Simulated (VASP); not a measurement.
# Bi2Se3 (Paraguanajuatite) (R-3m) in VASP: single point with LDA

Aim: the single point of Bi2Se3 (Paraguanajuatite) with LDA.

Everything below comes from runs of VASP 6.6.1. Logs are shortened: lines on timing, memory, paths and dates and some standing lists are left out, and cuts for length are marked.

## 1. The cell of the first run

Symmetry: R-3m, No. 166, trigonal system. Conventional cell: a = 4.115 Å, b = 4.115 Å, c = 28.444 Å, α = 90.00°, β = 90.00°, γ = 120.00°. Bi (site symmetry 3m) has 6 Se at 2.83 to 3.05 Å within 3.7 Å. Within 3.7 Å of Se (site symmetry 3m) lie 3 Bi at 2.83 Å and 3 Se at 3.49 Å. Within 4.0 Å of Se (site symmetry -3m) lie 6 Bi at 3.05 Å.

## 2. Single point, LDA

INCAR reads:

```
PREC     = Accurate       # precision mode
ENCUT    = 520            # plane-wave cutoff, eV
EDIFF    = 1E-6           # SCF threshold, eV
ISMEAR   = -1             # smearing method
SIGMA    = 0.05           # smearing width, eV
LREAL    = F              # projectors in reciprocal space
LASPH    = T              # aspherical terms in the spheres
NELM     = 60             # most SCF steps
ALGO     = Normal         # electronic algorithm
ISIF     = 2              # what is computed and relaxed
LWAVE    = F              # write WAVECAR
LCHARG   = F              # write CHGCAR
GGA      = CA             # functional
NBANDS   = 32             # bands
```

KPOINTS reads:

```
Automatic mesh
0
Gamma
  7 7 7
```

POSCAR reads:

```
Bi2Se3
1.0
    2.0575968965      1.1879541221      9.4812687632
   -2.0575968965      1.1879541221      9.4812687632
    0.0000000000     -2.3759082442      9.4812687632
Bi Se
2 3
Direct
    0.5992000000      0.5992000000      0.5992000000
    0.4008000000      0.4008000000      0.4008000000
    0.7883000000      0.7883000000      0.7883000000
    0.2117000000      0.2117000000      0.2117000000
    0.0000000000      0.0000000000      0.0000000000
```

Potentials or basis: VASP PAW LDA potentials, release 64 (Bi_d, Se).

Started as:

```console
cat potpaw_LDA.64/Bi_d/POTCAR potpaw_LDA.64/Se/POTCAR > POTCAR
mpirun -np 1 vasp_std > vasp.out
```

OUTCAR:

```text
PREC = Accurate
   ENCUT = 520
   EDIFF = 1E-6
   ISMEAR = -1
   LREAL = F
   LASPH = T
   NELM = 60
   ISIF = 2
   GGA = CA

 ion  position               nearest neighbor table
   1  0.599  0.599  0.599-   4 2.83   4 2.83   4 2.83   5 3.05   5 3.05   5 3.05
   2  0.401  0.401  0.401-   3 2.83   3 2.83   3 2.83   5 3.05   5 3.05   5 3.05
   3  0.788  0.788  0.788-   2 2.83   2 2.83   2 2.83
   4  0.212  0.212  0.212-   1 2.83   1 2.83   1 2.83
   5  0.000  0.000  0.000-   1 3.05   1 3.05   2 3.05   2 3.05   1 3.05   2 3.05

  LATTYP: Found a trigonal (rhomboedric) cell.
 ALAT       =     9.7744256785
 COS(alpha) =     0.9113725833

  Lattice vectors:

 A1 = (   2.0575968965,   1.1879541221,   9.4812687632)
 A2 = (  -2.0575968965,   1.1879541221,   9.4812687632)
 A3 = (   0.0000000000,  -2.3759082442,   9.4812687632)

Analysis of symmetry for initial positions (statically):
=====================================================================
 Subroutine PRICEL returns:
 Original cell was already a primitive cell.

 Routine SETGRP: Setting up the symmetry group for a
 trigonal (rhombohedral) supercell.

 Subroutine GETGRP returns: Found 12 space group operations
 (whereof 12 operations were pure point group operations)
 out of a pool of 12 trial point group operations.

The static configuration has the point symmetry D_3d.

Analysis of symmetry for dynamics (positions and initial velocities):
=====================================================================
 Subroutine PRICEL returns:
 Original cell was already a primitive cell.

 Routine SETGRP: Setting up the symmetry group for a
 trigonal (rhombohedral) supercell.

 Subroutine GETGRP returns: Found 12 space group operations
 (whereof 12 operations were pure point group operations)
 out of a pool of 12 trial point group operations.

The dynamic configuration has the point symmetry D_3d.

 Subroutine INISYM returns: Found 12 space group operations
 (whereof 12 operations are pure point group operations),
 and found     1 'primitive' translations

----------------------------------------------------------------------------------------

                                     Primitive cell

  volume of cell :     139.0521

  direct lattice vectors                    reciprocal lattice vectors
     2.057596897  1.187954122  9.481268763     0.243001922  0.140297225  0.035157039
    -2.057596897  1.187954122  9.481268763    -0.243001922  0.140297225  0.035157039
     0.000000000 -2.375908244  9.481268763     0.000000000 -0.280594450  0.035157039

  length of vectors
     9.774425679  9.774425679  9.774425679     0.282788371  0.282788371  0.282788371

  position of ions in fractional coordinates (direct lattice)
     0.599200000  0.599200000  0.599200000
     0.400800000  0.400800000  0.400800000
     0.788300000  0.788300000  0.788300000
     0.211700000  0.211700000  0.211700000
     0.000000000  0.000000000  0.000000000

  ion indices of the primitive-cell ions
   primitive index   ion index
                 1           1
                 2           2
                 3           3
                 4           4
                 5           5

----------------------------------------------------------------------------------------

 KPOINTS: Automatic mesh

Automatic generation of k-mesh.
 Grid dimensions read from file:
 generate k-points for:    7    7    7

 Generating k-lattice:

  Cartesian coordinates                     Fractional coordinates (reciprocal lattice)
     0.034714560  0.020042461  0.005022434     0.142857143  0.000000000  0.000000000
    -0.034714560  0.020042461  0.005022434     0.000000000  0.142857143  0.000000000
     0.000000000 -0.040084921  0.005022434     0.000000000  0.000000000  0.142857143

  Length of vectors
     0.040398339  0.040398339  0.040398339

  Shift w.r.t. Gamma in fractional coordinates (k-lattice)
     0.000000000  0.000000000  0.000000000

 Subroutine IBZKPT returns following result:
 ===========================================

 Found     44 irreducible k-points:

 Following reciprocal coordinates:
            Coordinates               Weight
  0.000000  0.000000  0.000000      1.000000
  0.142857  0.000000  0.000000      6.000000
  0.285714  0.000000  0.000000      6.000000
  0.428571  0.000000 -0.000000      6.000000
  0.142857  0.142857  0.000000      6.000000
  0.285714  0.142857  0.000000     12.000000
[... 16 lines left out ...]
  0.285714  0.285714  0.142857      6.000000
  0.428571  0.285714  0.142857     12.000000
 [... further k-points ...]
   k-points           NKPTS =     44   k-points in BZ     NKDIM =     44   number of bands    NBANDS=     32
   number of dos      NEDOS =    301   number of ions     NIONS =      5
   total plane-waves  NPLWV = 512000
   dimension x,y,z NGX =    80 NGY =   80 NGZ =   80
   dimension x,y,z NGXF=   160 NGYF=  160 NGZF=  160
   ions per type =               2   3
   NGX,Y,Z   is equivalent  to a cutoff of  13.61, 13.61, 13.61 a.u.
   NGXF,Y,Z  is equivalent  to a cutoff of  27.21, 27.21, 27.21 a.u.
 SYSTEM =  unknown system
   PREC   = accura    normal or accurate (medium, high low for compatibility)
   ISTART =      0    job   : 0-new  1-cont  2-samecut
   ICHARG =      2    charge: 1-file 2-atom 10-const
   ISPIN  =      1    spin polarized calculation?
   LNONCOLLINEAR =      F non collinear calculations
   LSORBIT =      F    spin-orbit coupling
   LASPH  =      T    aspherical Exc in radial PAW
   ENCUT  =  520.0 eV  38.22 Ry    6.18 a.u.  18.17 18.17 18.17*2*pi/ulx,y,z
   NELM   =     60;   NELMIN=  2; NELMDL= -5     # of ELM steps
   EDIFF  = 0.1E-05   stopping-criterion for ELM
   LREAL  =      F    real-space projection
   EDIFFG = 0.1E-04   stopping-criterion for IOM
   NSW    =      0    number of steps for IOM
   IBRION =     -1    ionic relax: 0-MD 1-quasi-New 2-CG
   NFREE  =      0    steps in history (QN), initial steepest desc. (CG)
   ISIF   =      2    stress and relaxation
   ISYM   =      2    0-nonsym 1-usesym 2-fastsym
   POTIM  = 0.5000    time-step for ionic-motion
   TEBEG  =    0.0;   TEEND  =   0.0 temperature during run
   PSTRESS=    0.0 pullay stress
   NELECT =      48.0000    total number of electrons
   NUPDOWN=      -1.0000    fix difference up-down
   EMIN   =  10.00;   EMAX   =-10.00  energy-range for DOS
   EFERMI =   0.00;   METHOD = LEGACY
   ISMEAR =    -1;   SIGMA  =   0.05  broadening in eV -4-tet -1-fermi 0-gaus
   EFERMI_NEDOS =   21; number of points for ismear=-14 and -15
   IALGO  =     38    algorithm
   IMIX   =      4    mixing-type and parameters
     AMIX     =   0.40;   BMIX     =  1.00
     AMIX_MAG =   1.60;   BMIX_MAG =  1.00
  volume/ion in A,a.u.               =      27.81       187.67
  Fermi-wavevector in a.u.,A,eV,Ry     =   1.148407  2.170175 17.943905  1.318840
  Thomas-Fermi vector in A             =   2.285083
   LORBIT       =      0    0 simple, 1 ext, 2 COOP (PROOUT), +10 PAW based schemes
   GGA     = CA    functional components
   LHFCALC =     F    Hartree Fock is set to
   AEXX    =    0.0000 exact exchange contribution
   IVDW    =     0    specifies the selected vdW correction
   LEPSILON=     F    determine dielectric tensor
   LRPA    =     F    only Hartree local field effects (RPA)
 non-spin polarized calculation
  energy-cutoff  :      520.00
  volume of cell :      139.05
 maximum number of plane-waves:      3783
 NGX is ok and might be reduce to    80
   NGX = 37   NGY = 37   NGZ = 37

 number of electron      47.9999998 magnetization

 Free energy of the ion-electron system (eV)
  ---------------------------------------------------
  ext. energy  EPLUGINS =         0.00000000
  ---------------------------------------------------
  free energy    TOTEN  =       -23.41448536 eV

  energy without entropy =      -23.41397815  energy(sigma->0) =      -23.41423175

 E-fermi :   5.1497     XC(G=0):  -9.8883

 val. band max:        5.1094008527   @ k =   0.0000   0.0000   0.0000
 cond. band min:       5.1861203502   @ k =   0.0000   0.0000   0.0000
 fundamental gap:      0.0767194975
 Fermi energy:         5.1496645347

 k-point     1 :       0.0000    0.0000    0.0000
  band No.  band energies     occupation
      1     -17.9838      2.00000
      2     -17.9838      2.00000
      3     -17.9816      2.00000
      4     -17.9816      2.00000
      5     -17.9672      2.00000
      6     -17.9643      2.00000
[... 24 lines left out ...]
     31      10.8302      0.00000
     32      12.0420      0.00000

 k-point     2 :       0.1429    0.0000    0.0000
  band No.  band energies     occupation
      1     -17.9875      2.00000
      2     -17.9846      2.00000
      3     -17.9791      2.00000
      4     -17.9769      2.00000
      5     -17.9643      2.00000
      6     -17.9615      2.00000
[... 24 lines left out ...]
     31      10.2842      0.00000
     32      10.9988      0.00000

 k-point     3 :       0.2857    0.0000    0.0000
  band No.  band energies     occupation
      1     -17.9974      2.00000
      2     -17.9929      2.00000
      3     -17.9717      2.00000
      4     -17.9691      2.00000
      5     -17.9672      2.00000
      6     -17.9625      2.00000
[... 24 lines left out ...]
     31       9.5141      0.00000
     32      11.4024      0.00000

 k-point     4 :       0.4286    0.0000   -0.0000
  band No.  band energies     occupation
      1     -18.0063      2.00000
      2     -18.0002      2.00000
      3     -17.9711      2.00000
      4     -17.9702      2.00000
      5     -17.9661      2.00000
      6     -17.9658      2.00000
[... 654 lines left out ...]
     31       9.3674      0.00000
     32      11.4118      0.00000

 k-point    23 :       0.2857    0.2857    0.1429
  band No.  band energies     occupation
      1     -17.9875      2.00000
      2     -17.9846      2.00000
      3     -17.9791      2.00000
      4     -17.9770      2.00000
      5     -17.9642      2.00000
      6     -17.9615      2.00000
[... 24 lines left out ...]
     31      10.6100      0.00000
     32      10.8608      0.00000

 k-point    24 :       0.4286    0.2857    0.1429
  band No.  band energies     occupation
      1     -17.9920      2.00000
      2     -17.9888      2.00000
      3     -17.9743      2.00000
      4     -17.9742      2.00000
      5     -17.9628      2.00000
      6     -17.9626      2.00000
[... 24 lines left out ...]
     31      10.2937      0.00000
     32      10.4173      0.00000

 [... further k-points ...]

------------------------ aborting loop because EDIFF is reached ----------------------------------------

  FORCE on cell =-STRESS in cart. coord.  units (eV):
  Direction    XX          YY          ZZ          XY          YZ          ZX
  --------------------------------------------------------------------------------------
  -------------------------------------------------------------------------------------
  Total       -0.2843006     -0.2843006     -0.4223709      0.0000000      0.0000000      0.0000000
  in kB       -3.2757496     -3.2757496     -4.8666139      0.0000000      0.0000000      0.0000000
  external PRESSURE =      -3.8060377 kB  Pullay stress =       0.0000000 kB

 VOLUME and BASIS-vectors are now :
 -----------------------------------------------------------------------------
  energy-cutoff  :      520.00
  volume of cell :      139.05
      direct lattice vectors                 reciprocal lattice vectors
     2.057596897  1.187954122  9.481268763     0.243001922  0.140297225  0.035157039
    -2.057596897  1.187954122  9.481268763    -0.243001922  0.140297225  0.035157039
     0.000000000 -2.375908244  9.481268763     0.000000000 -0.280594450  0.035157039

 POSITION                                       TOTAL-FORCE (eV/Angst)
 -----------------------------------------------------------------------------------
      0.00000      0.00000     17.04353         0.000000      0.000000      0.207080
      0.00000      0.00000     11.40028         0.000000     -0.000000     -0.207080
      0.00000      0.00000     22.42225         0.000000      0.000000      0.186714
      0.00000      0.00000      6.02155         0.000000     -0.000000     -0.186714
      0.00000      0.00000      0.00000         0.000000      0.000000     -0.000000
 -----------------------------------------------------------------------------------
    total drift:                                0.000000      0.000000     -0.000000

  FREE ENERGIE OF THE ION-ELECTRON SYSTEM (eV)
  ---------------------------------------------------
  free  energy   TOTEN  =       -23.4144853594 eV

  energy  without entropy=      -23.4139781506  energy(sigma->0) =      -23.41423175
```

Wall time 18 min (1 thread of Intel Xeon Platinum 8259CL at 2.50GHz (Skylake/Cascade Lake), shared host); peak memory 0.74 GiB.

Results:

| Property | Result |
| --- | --- |
| Free energy | -23.4145 eV |
| Pressure | -0.4 GPa |
| Largest force | 0.207 eV/Å |
| Band gap on the k mesh | 0.08 eV, direct |

Forces on the atoms (eV/Å):
```
Bi   0.000  0.000  0.207
Bi   0.000  0.000 -0.207
Se   0.000  0.000  0.187
Se   0.000  0.000 -0.187
Se   0.000  0.000  0.000
```

Stress tensor (GPa, compression positive):
```
-0.33  0.00  0.00
 0.00 -0.33  0.00
 0.00  0.00 -0.49
```

Levels at points of the mesh, in eV from the valence-band top:
| k point | band 22 | band 23 | band 24 | band 25 | band 26 | band 27 |
| --- | --- | --- | --- | --- | --- | --- |
| (0.00, 0.00, 0.00) | -1.25 | -1.25 | 0.00 | 0.08 | 1.30 | 1.30 |

Caveat: spin-orbit coupling is left out, which moves the levels of the heavy elements.
